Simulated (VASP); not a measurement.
## Vibrations of SmS: a test of the settings

How far do the zone-centre frequencies of SmS depend on the numerical settings? The starting structure is a computed structure from the Materials Project.

Calculated with VASP 6.6.1; Kohn-Sham DFT with plane waves and PAW; LDA+U (Sm f 6 eV).

## (1) The starting structure

Symmetry: Fm-3m, No. 225, cubic system. Conventional cell: a = 5.662 Å, b = 5.662 Å, c = 5.662 Å, α = 90.00°, β = 90.00°, γ = 90.00°. Nearest to Sm lie 6 S at 2.83 Å. Nearest to S lie 6 Sm at 2.83 Å. Farther neighbours and most contacts between anions are not listed.

## (2) Reference modes

The cell comes from a relaxation at this level, not shown (48.97 Å³).

Input file INCAR:

```
SYSTEM = SmS
PREC = Accurate
ENCUT = 450
EDIFF = 1E-08
NELM = 150
ISMEAR = 0
SIGMA = 0.05
LREAL = .FALSE.
ALGO = Normal
GGA = CA
NBANDS = 21
ISPIN = 2
MAGMOM = 5 0
LDAU = .TRUE.
LDAUTYPE = 2
LDAUL = 3 -1
LDAUU = 6 0
LDAUJ = 0 0
LDAUPRINT = 1
LASPH = .TRUE.
LMAXMIX = 6
AMIX = 0.2
BMIX = 1E-04
AMIX_MAG = 0.8
BMIX_MAG = 1E-04
LORBIT = 11
LWAVE = .FALSE.
LCHARG = .FALSE.
KPAR = 4
IBRION = 6
NFREE = 2
POTIM = 0.015
NSW = 1
ISIF = 2
```

Input file POSCAR:

```
SmS
1.0
    0.0000000000      2.9037478030      2.9037478030
    2.9037478030      0.0000000000      2.9037478030
    2.9037478030      2.9037478030      0.0000000000
Sm S
1 1
Direct
    0.5000000000      0.5000000000      0.5000000000
    0.0000000000      0.0000000000      0.0000000000
```

Input file KPOINTS:

```
Automatic mesh
0
Gamma
10 10 10
0 0 0
```

The projector-augmented-wave data sets are Sm and S (PBE family, release 64).

On the command line:

```sh
mpirun -np 4 vasp_std
```

The program printed:

```text
[banner, memory and clock lines left out]
running    4 mpi-ranks, on    1 nodes
 distrk:  each k-point on    1 cores,    4 groups
 distr:  one band on    1 cores,    1 groups

 POSCAR found type information on POSCAR SmS
 POSCAR found :  2 types and       2 ions
|                                                                             |
|               ----> ADVICE to this user running VASP <----                  |
|                                                                             |
|     You enforced a specific xc type in the INCAR file but a different       |
|     [... a line on the potential file left out ...]
|     I HOPE YOU KNOW WHAT YOU ARE DOING!                                     |
|                                                                             |

 LDA part: xc-table for (Slater(with rela. corr.)+CA(PZ))
 , standard interpolation
 POSCAR, INCAR and KPOINTS ok, starting setup
 FFT: planning ... GRIDC
 FFT: planning ... GRID_SOFT
 FFT: planning ... GRID
 WAVECAR not read
 entering main loop
       N       E                     dE             d eps       ncg     rms          rms(c)
DAV:   1     0.130940025707E+03    0.13094E+03   -0.72445E+03  5328   0.347E+03
DAV:   2     0.889447991798E+01   -0.12205E+03   -0.10963E+03  5245   0.340E+02
DAV:   3    -0.815509205622E+01   -0.17050E+02   -0.16688E+02  6408   0.103E+02
DAV:   4    -0.102994018765E+02   -0.21443E+01   -0.20963E+01  7355   0.252E+01
DAV:   5    -0.104116478133E+02   -0.11225E+00   -0.11203E+00  6356   0.657E+00    0.314E+01
DAV:   6    -0.155308032550E+02   -0.51192E+01   -0.66873E+00  6625   0.348E+01    0.218E+01
DAV:   7    -0.156933890820E+02   -0.16259E+00   -0.19691E+00  5362   0.253E+01    0.146E+01
DAV:   8    -0.169194512834E+02   -0.12261E+01   -0.26631E+00  7581   0.167E+01    0.105E+01
DAV:   9    -0.172195743524E+02   -0.30012E+00   -0.19576E-01  6921   0.767E+00    0.780E+00
DAV:  10    -0.173589764148E+02   -0.13940E+00   -0.25193E-02  6833   0.413E+00    0.432E+00
DAV:  11    -0.174141418353E+02   -0.55165E-01   -0.17444E-02  7042   0.223E+00    0.225E+00
DAV:  12    -0.174429149156E+02   -0.28773E-01   -0.13738E-02  6555   0.231E+00    0.471E-01
DAV:  13    -0.174429794508E+02   -0.64535E-04   -0.11520E-03  7392   0.329E-01    0.381E-01
DAV:  14    -0.174443241314E+02   -0.13447E-02   -0.26089E-04  6839   0.286E-01    0.193E-01
DAV:  15    -0.174445009066E+02   -0.17678E-03   -0.53185E-05  7543   0.971E-02    0.180E-01
DAV:  16    -0.174449253604E+02   -0.42445E-03   -0.47875E-05  6614   0.138E-01    0.720E-02
DAV:  17    -0.174449249717E+02    0.38871E-06   -0.17345E-05  7428   0.473E-02    0.449E-02
DAV:  18    -0.174449265832E+02   -0.16116E-05   -0.38288E-06  7095   0.264E-02    0.351E-02
DAV:  19    -0.174449263815E+02    0.20172E-06   -0.43404E-07  7122   0.976E-03    0.240E-02
DAV:  20    -0.174449283178E+02   -0.19363E-05   -0.61963E-07  6896   0.145E-02    0.836E-03
DAV:  21    -0.174449284790E+02   -0.16113E-06   -0.55376E-08  5891   0.337E-03    0.146E-03
DAV:  22    -0.174449284745E+02    0.44633E-08   -0.25703E-08  4938   0.160E-03
   1 F= -.17444928E+02 E0= -.17444694E+02  d E =-.469852E-03  mag=     5.9925
[...]
2 F= -.17444511E+02 E0= -.17444277E+02  d E =-.467863E-03  mag=     5.9925
[...]
3 F= -.17444511E+02 E0= -.17444277E+02  d E =-.467865E-03  mag=     5.9925
[...]
4 F= -.17444512E+02 E0= -.17444278E+02  d E =-.467866E-03  mag=     5.9925
 Finite differences progress:
  Degree of freedom:   2/  2
  Displacement:        1/  2
  Total:               3/  4
 bond charge predicted
       N       E                     dE             d eps       ncg     rms          rms(c)
DAV:   1    -0.174397377391E+02    0.47746E-02   -0.63575E-01  8663   0.268E+00    0.244E-01
DAV:   2    -0.174447881307E+02   -0.50504E-02   -0.53082E-02 14988   0.194E+00    0.135E-01
DAV:   3    -0.174446644967E+02    0.12363E-03   -0.76937E-04 11718   0.135E-01    0.102E-01
DAV:   4    -0.174445113175E+02    0.15318E-03   -0.72814E-04 12923   0.145E-01    0.442E-02
DAV:   5    -0.174445157224E+02   -0.44049E-05   -0.12718E-04 12375   0.616E-02    0.362E-02
DAV:   6    -0.174445159671E+02   -0.24476E-06   -0.19679E-05 16089   0.295E-02    0.240E-02
DAV:   7    -0.174445120874E+02    0.38797E-05   -0.11308E-05 13674   0.214E-02    0.803E-03
DAV:   8    -0.174445123645E+02   -0.27707E-06   -0.27405E-06 12672   0.914E-03    0.484E-03
DAV:   9    -0.174445123342E+02    0.30217E-07   -0.35987E-07 15594   0.412E-03    0.328E-03
DAV:  10    -0.174445123387E+02   -0.44261E-08   -0.87848E-08 12567   0.171E-03
   5 F= -.17444512E+02 E0= -.17444278E+02  d E =-.467843E-03  mag=     5.9925
 Finite differences progress:
  Degree of freedom:   2/  2
  Displacement:        2/  2
  Total:               4/  4
```

Wall time 2.5 min (4 MPI ranks of Intel Xeon 6975P-C (Granite Rapids), shared host); peak memory 1.4 GiB.

The logs omit lines about the potential files and the build; timing stands in the text.

From OUTCAR (step 2):

```text
ion  position               nearest neighbor table
   1  0.500  0.500  0.500-   2 2.90   2 2.90   2 2.90   2 2.90   2 2.90   2 2.90
   2  0.000  0.000  0.000-   1 2.90   1 2.90   1 2.90   1 2.90   1 2.90   1 2.90

  LATTYP: Found a face centered cubic cell.
 ALAT       =     5.8074956060

 Subroutine GETGRP returns: Found 48 space group operations
 (whereof 48 operations were pure point group operations)

The static configuration has the point symmetry O_h .

 Found     47 irreducible k-points:

   k-points           NKPTS =     47   k-points in BZ     NKDIM =     47   number of bands    NBANDS=     21

   dimension x,y,z NGX =    28 NGY =   28 NGZ =   28
   dimension x,y,z NGXF=    56 NGYF=   56 NGZF=   56

   ENCUT  =  450.0 eV  33.07 Ry    5.75 a.u.   7.10  7.10  7.10*2*pi/ulx,y,z

   NELECT =      22.0000    total number of electrons

 k-points in reciprocal lattice and weights: Automatic mesh
   0.00000000  0.00000000  0.00000000       0.001
   0.10000000  0.00000000  0.00000000       0.008
   0.20000000  0.00000000  0.00000000       0.008
   0.30000000  0.00000000  0.00000000       0.008
   0.40000000  0.00000000  0.00000000       0.008
   0.50000000  0.00000000  0.00000000       0.004
   0.10000000  0.10000000  0.00000000       0.006
   0.20000000  0.10000000  0.00000000       0.024
   0.30000000  0.10000000  0.00000000       0.024
[...]
-0.30000000  0.40000000  0.20000000       0.024
  -0.30000000  0.50000000  0.20000000       0.012

atom =   1  type =  1  l = 3

 onsite density matrix

spin component  1

  0.9552 -0.0000 -0.0088  0.0000 -0.0000  0.0000  0.0000
 -0.0000  0.0004  0.0000  0.0000 -0.0000  0.0000  0.0000
 -0.0088  0.0000  0.9597 -0.0000  0.0000  0.0000 -0.0000
  0.0000  0.0000 -0.0000  0.9484  0.0000  0.0000  0.0000
 -0.0000 -0.0000  0.0000  0.0000  0.9597 -0.0000  0.0088
  0.0000  0.0000  0.0000  0.0000 -0.0000  0.9665  0.0000
  0.0000  0.0000 -0.0000  0.0000  0.0088  0.0000  0.9552

spin component  2

  0.0026  0.0000  0.0012 -0.0000  0.0000 -0.0000 -0.0000
  0.0000  0.0000  0.0000  0.0000  0.0000  0.0000 -0.0000
  0.0012  0.0000  0.0019  0.0000  0.0000 -0.0000 -0.0000
 -0.0000  0.0000  0.0000  0.0035 -0.0000 -0.0000  0.0000
  0.0000  0.0000  0.0000 -0.0000  0.0019  0.0000 -0.0012
 -0.0000  0.0000 -0.0000 -0.0000  0.0000  0.0010 -0.0000
 -0.0000 -0.0000 -0.0000  0.0000 -0.0012 -0.0000  0.0026

 occupancies and eigenvectors

  o =  0.0000  v =  0.0000  0.0000  0.0000  0.0000  0.0000  0.0000  0.0000 -0.0000  1.0000  0.0000 -0.0000  0.0000 -0.0000  0.0000      0.0000  0.0000  0.0000  0.0000  0.0000  0.0000  0.0000  0.0000  0.0000  0.0000  0.0000  0.0000  0.0000  0.0000
  o =  0.0004  v =  0.0000 -1.0000  0.0000 -0.0000 -0.0000  0.0000  0.0000  0.0000  0.0000  0.0000  0.0000  0.0000  0.0000  0.0000      0.0000  0.0000  0.0000  0.0000  0.0000  0.0000  0.0000  0.0000  0.0000  0.0000  0.0000  0.0000  0.0000  0.0000
  o =  0.0010  v =  0.0000  0.0000  0.0000  0.0000  0.0000  0.0000  0.0000  0.0000 -0.0000 -0.0000 -0.0000  0.7906 -0.0000  0.6124      0.0000  0.0000  0.0000  0.0000  0.0000  0.0000  0.0000  0.0000  0.0000  0.0000  0.0000  0.0000  0.0000  0.0000
  o =  0.0010  v =  0.0000  0.0000  0.0000  0.0000  0.0000  0.0000  0.0000 -0.0061  0.0000  0.0078  0.0002  0.0000  1.0000  0.0000      0.0000  0.0000  0.0000  0.0000  0.0000  0.0000  0.0000  0.0000  0.0000  0.0000  0.0000  0.0000  0.0000  0.0000
  o =  0.0010  v =  0.0000  0.0000  0.0000  0.0000  0.0000  0.0000  0.0000 -0.6122  0.0000  0.7907 -0.0000  0.0000 -0.0099  0.0000      0.0000  0.0000  0.0000  0.0000  0.0000  0.0000  0.0000  0.0000  0.0000  0.0000  0.0000  0.0000  0.0000  0.0000
  o =  0.0035  v =  0.0000  0.0000  0.0000  0.0000  0.0000  0.0000  0.0000  0.7907  0.0000  0.6122 -0.0106 -0.0000  0.0000  0.0000      0.0000  0.0000  0.0000  0.0000  0.0000  0.0000  0.0000  0.0000  0.0000  0.0000  0.0000  0.0000  0.0000  0.0000
  o =  0.0035  v =  0.0000  0.0000  0.0000  0.0000  0.0000  0.0000  0.0000 -0.0084 -0.0000 -0.0065 -0.9999 -0.0000  0.0002  0.0000      0.0000  0.0000  0.0000  0.0000  0.0000  0.0000  0.0000  0.0000  0.0000  0.0000  0.0000  0.0000  0.0000  0.0000
  o =  0.0035  v =  0.0000  0.0000  0.0000  0.0000  0.0000  0.0000  0.0000  0.0000 -0.0000  0.0000 -0.0000  0.6124  0.0000 -0.7906      0.0000  0.0000  0.0000  0.0000  0.0000  0.0000  0.0000  0.0000  0.0000  0.0000  0.0000  0.0000  0.0000  0.0000
  o =  0.9484  v =  0.0000  0.0000  0.0000  0.0000 -0.6124 -0.0000  0.7906  0.0000  0.0000  0.0000  0.0000  0.0000  0.0000  0.0000      0.0000  0.0000  0.0000  0.0000  0.0000  0.0000  0.0000  0.0000  0.0000  0.0000  0.0000  0.0000  0.0000  0.0000
  o =  0.9484  v =  0.0000  0.0000 -0.0000 -1.0000 -0.0000  0.0003  0.0000  0.0000  0.0000  0.0000  0.0000  0.0000  0.0000  0.0000      0.0000  0.0000  0.0000  0.0000  0.0000  0.0000  0.0000  0.0000  0.0000  0.0000  0.0000  0.0000  0.0000  0.0000
  o =  0.9484  v = -0.7908  0.0000 -0.6121  0.0000 -0.0000  0.0000  0.0000  0.0000  0.0000  0.0000  0.0000  0.0000  0.0000  0.0000      0.0000  0.0000  0.0000  0.0000  0.0000  0.0000  0.0000  0.0000  0.0000  0.0000  0.0000  0.0000  0.0000  0.0000
  o =  0.9665  v =  0.0000  0.0000  0.0000  0.0003  0.0000  1.0000  0.0000  0.0000  0.0000  0.0000  0.0000  0.0000  0.0000  0.0000      0.0000  0.0000  0.0000  0.0000  0.0000  0.0000  0.0000  0.0000  0.0000  0.0000  0.0000  0.0000  0.0000  0.0000
  o =  0.9665  v =  0.6121  0.0000 -0.7908  0.0000 -0.0000  0.0000  0.0000  0.0000  0.0000  0.0000  0.0000  0.0000  0.0000  0.0000      0.0000  0.0000  0.0000  0.0000  0.0000  0.0000  0.0000  0.0000  0.0000  0.0000  0.0000  0.0000  0.0000  0.0000
  o =  0.9665  v =  0.0000  0.0000 -0.0000  0.0000 -0.7906  0.0000 -0.6124  0.0000  0.0000  0.0000  0.0000  0.0000  0.0000  0.0000      0.0000  0.0000  0.0000  0.0000  0.0000  0.0000  0.0000  0.0000  0.0000  0.0000  0.0000  0.0000  0.0000  0.0000

 average (electrostatic) potential at core
       1 -37.5988       2 -87.1712

 E-fermi :   4.0400

 spin component 1
 k-point     1 :       0.0000    0.0000    0.0000
  band No.  band energies     occupation
    ...
      7       1.5890      1.00000
      8       1.5890      1.00000
      9       3.2673      1.00000
     10       3.2673      1.00000
     11       3.2673      1.00000
     12       4.1841      0.00002
     13       4.1841      0.00002
     14       4.1842      0.00002
     15       5.6131      0.00000
     16       5.6142      0.00000
    ...

 k-point     2 :       0.1000    0.0000    0.0000
  band No.  band energies     occupation
    ...
     10       3.2466      1.00000
     11       3.2679      1.00000
     12       3.9595      0.98866
     13       4.0156      0.75522
     14       4.0164      0.74839
     15       5.6907      0.00000
     16       5.8305      0.00000
     17       5.8307      0.00000
     18       6.5266      0.00000
     19       7.0840      0.00000
    ...

 k-point     3 :       0.2000    0.0000    0.0000
  band No.  band energies     occupation
    ...
     10       3.2007      1.00000
     11       3.2695      1.00000
     12       3.6980      1.00000
     13       3.7703      1.00000
     14       3.7706      1.00000
     15       5.8712      0.00000
     16       6.3848      0.00000
     17       6.3848      0.00000
     18       7.6781      0.00000
     19       8.1576      0.00000
    ...

 k-point     4 :       0.3000    0.0000    0.0000
  band No.  band energies     occupation
    ...
     10       3.1559      1.00000
     11       3.2713      1.00000
     12       3.5491      1.00000
     13       3.6166      1.00000
     14       3.6167      1.00000
     15       6.2816      0.00000
     16       7.1911      0.00000
     17       7.1911      0.00000
     18       8.7404      0.00000
     19       8.9096      0.00000
    ...

 k-point     5 :       0.4000    0.0000    0.0000
  band No.  band energies     occupation
    ...
     10       3.1264      1.00000
     11       3.2727      1.00000
     12       3.4806      1.00000
     13       3.5422      1.00000
     14       3.5422      1.00000
     15       6.9607      0.00000
     16       8.1016      0.00000
     17       8.1018      0.00000
     18       8.7386      0.00000
     19       9.1427      0.00000
    ...

 k-point     6 :       0.5000    0.0000    0.0000
  band No.  band energies     occupation
    ...
     10       3.1163      1.00000
     11       3.2732      1.00000
     12       3.4616      1.00000
     13       3.5203      1.00000
     14       3.5204      1.00000
     15       7.6511      0.00000
     16       8.1630      0.00000
     17       8.6102      0.00000
     18       8.6103      0.00000
     19       9.1673      0.00000
    ...

  Total        0.0078732      0.0015029      0.0015029      0.0000000     -0.0000000      0.0000000
  in kB        0.2576052      0.0491731      0.0491731      0.0000000     -0.0000000      0.0000000
  external PRESSURE =       0.1186505 kB  Pullay stress =       0.0000000 kB

  energy-cutoff  :      450.00
  volume of cell :       48.97
      direct lattice vectors                 reciprocal lattice vectors
     0.000000000  2.903747803  2.903747803    -0.172191262  0.172191262  0.172191262
     2.903747803  0.000000000  2.903747803     0.172191262 -0.172191262  0.172191262
     2.903747803  2.903747803  0.000000000     0.172191262  0.172191262 -0.172191262

 POSITION                                       TOTAL-FORCE (eV/Angst)
 -----------------------------------------------------------------------------------
      2.90375      2.90375      2.90375        -0.055522      0.000000      0.000000
     -0.01500      0.00000      0.00000         0.055522      0.000000      0.000000
 -----------------------------------------------------------------------------------
    total drift:                               -0.000172     -0.000000     -0.000000

  FREE ENERGIE OF THE ION-ELECTRON SYSTEM (eV)
  ---------------------------------------------------
  free  energy   TOTEN  =       -17.4445123387 eV

  energy  without entropy=      -17.4440444961  energy(sigma->0) =      -17.44427842

 Eigenvectors and eigenvalues of the dynamical matrix
 ----------------------------------------------------

   1 f  =    5.852891 THz    36.774800 2PiTHz  195.231434 cm-1    24.205602 meV
             X         Y         Z           dx          dy          dz
      2.903748  2.903748  2.903748    -0.418914    0.000000   -0.000000
      0.000000  0.000000  0.000000     0.908026    0.000000   -0.000000

   2 f  =    5.852891 THz    36.774800 2PiTHz  195.231434 cm-1    24.205602 meV
             X         Y         Z           dx          dy          dz
      2.903748  2.903748  2.903748     0.000000   -0.418914   -0.000000
      0.000000  0.000000  0.000000    -0.000000    0.908026   -0.000000

   3 f  =    5.852891 THz    36.774800 2PiTHz  195.231434 cm-1    24.205602 meV
             X         Y         Z           dx          dy          dz
      2.903748  2.903748  2.903748     0.000000    0.000000   -0.418914
      0.000000  0.000000  0.000000     0.000000    0.000000    0.908026

   4 f/i=    0.002202 THz     0.013837 2PiTHz    0.073460 cm-1     0.009108 meV
             X         Y         Z           dx          dy          dz
      2.903748  2.903748  2.903748    -0.859514   -0.190832    0.222105
      0.000000  0.000000  0.000000    -0.396533   -0.088040    0.102467

   5 f/i=    0.002202 THz     0.013837 2PiTHz    0.073460 cm-1     0.009108 meV
             X         Y         Z           dx          dy          dz
      2.903748  2.903748  2.903748     0.196871   -0.886427    0.000246
      0.000000  0.000000  0.000000     0.090826   -0.408950    0.000113

   6 f/i=    0.002202 THz     0.013837 2PiTHz    0.073460 cm-1     0.009108 meV
             X         Y         Z           dx          dy          dz
      2.903748  2.903748  2.903748     0.216770    0.048388    0.880443
      0.000000  0.000000  0.000000     0.100006    0.022323    0.406189

 ELASTIC MODULI CONTR FROM IONIC RELAXATION (kBar)
 Direction    XX          YY          ZZ          XY          YZ          ZX
 --------------------------------------------------------------------------------
 XX           0.0000      0.0000      0.0000      0.0000      0.0000      0.0000
 YY           0.0000      0.0000      0.0000      0.0000      0.0000      0.0000
 ZZ           0.0000      0.0000      0.0000      0.0000      0.0000      0.0000
 XY           0.0000      0.0000      0.0000      0.0000      0.0000      0.0000
 YZ           0.0000      0.0000      0.0000      0.0000      0.0000      0.0000
 ZX           0.0000      0.0000      0.0000      0.0000      0.0000      0.0000
 --------------------------------------------------------------------------------

 total charge
# of ion       s       p       d       f       tot
--------------------------------------------------
    1        2.018   5.652   0.319   5.750  13.740
    2        1.311   2.427   0.000   0.000   3.738
--------------------------------------------------
tot          3.329   8.079   0.319   5.750  17.478

 magnetization (x)
# of ion       s       p       d       f       tot
--------------------------------------------------
    1       -0.012  -0.070   0.063   5.725   5.706
    2       -0.007  -0.056   0.000   0.000  -0.063
--------------------------------------------------
tot         -0.018  -0.126   0.063   5.725   5.643

[... 6 further parts left out ...]
```

The last energy, forces, stress and levels in OUTCAR belong to the last displaced cell, not to the cell of POSCAR. DFT+U on an f shell has many metastable occupations, and no search among them was made. The PAW data sets were made with PBE, a small mismatch for LDA.

Reference: the zone-centre mode is T1u 195.2 cm⁻¹.

(Part 1 of 2 ends here.)

[Lines on the potential files, build, host, timing and source positions are cut from VASP's logs without a mark.]

[Logs are printed without paths, hosts, clocks, repeated set-up lines and the standing remarks that a program may print on its own settings, such as how far it seeks lower states.]

[Hosts, paths, dates, database ids (printed as entryN), source tags and the programs' standing remarks are cut or masked in the printed files.]
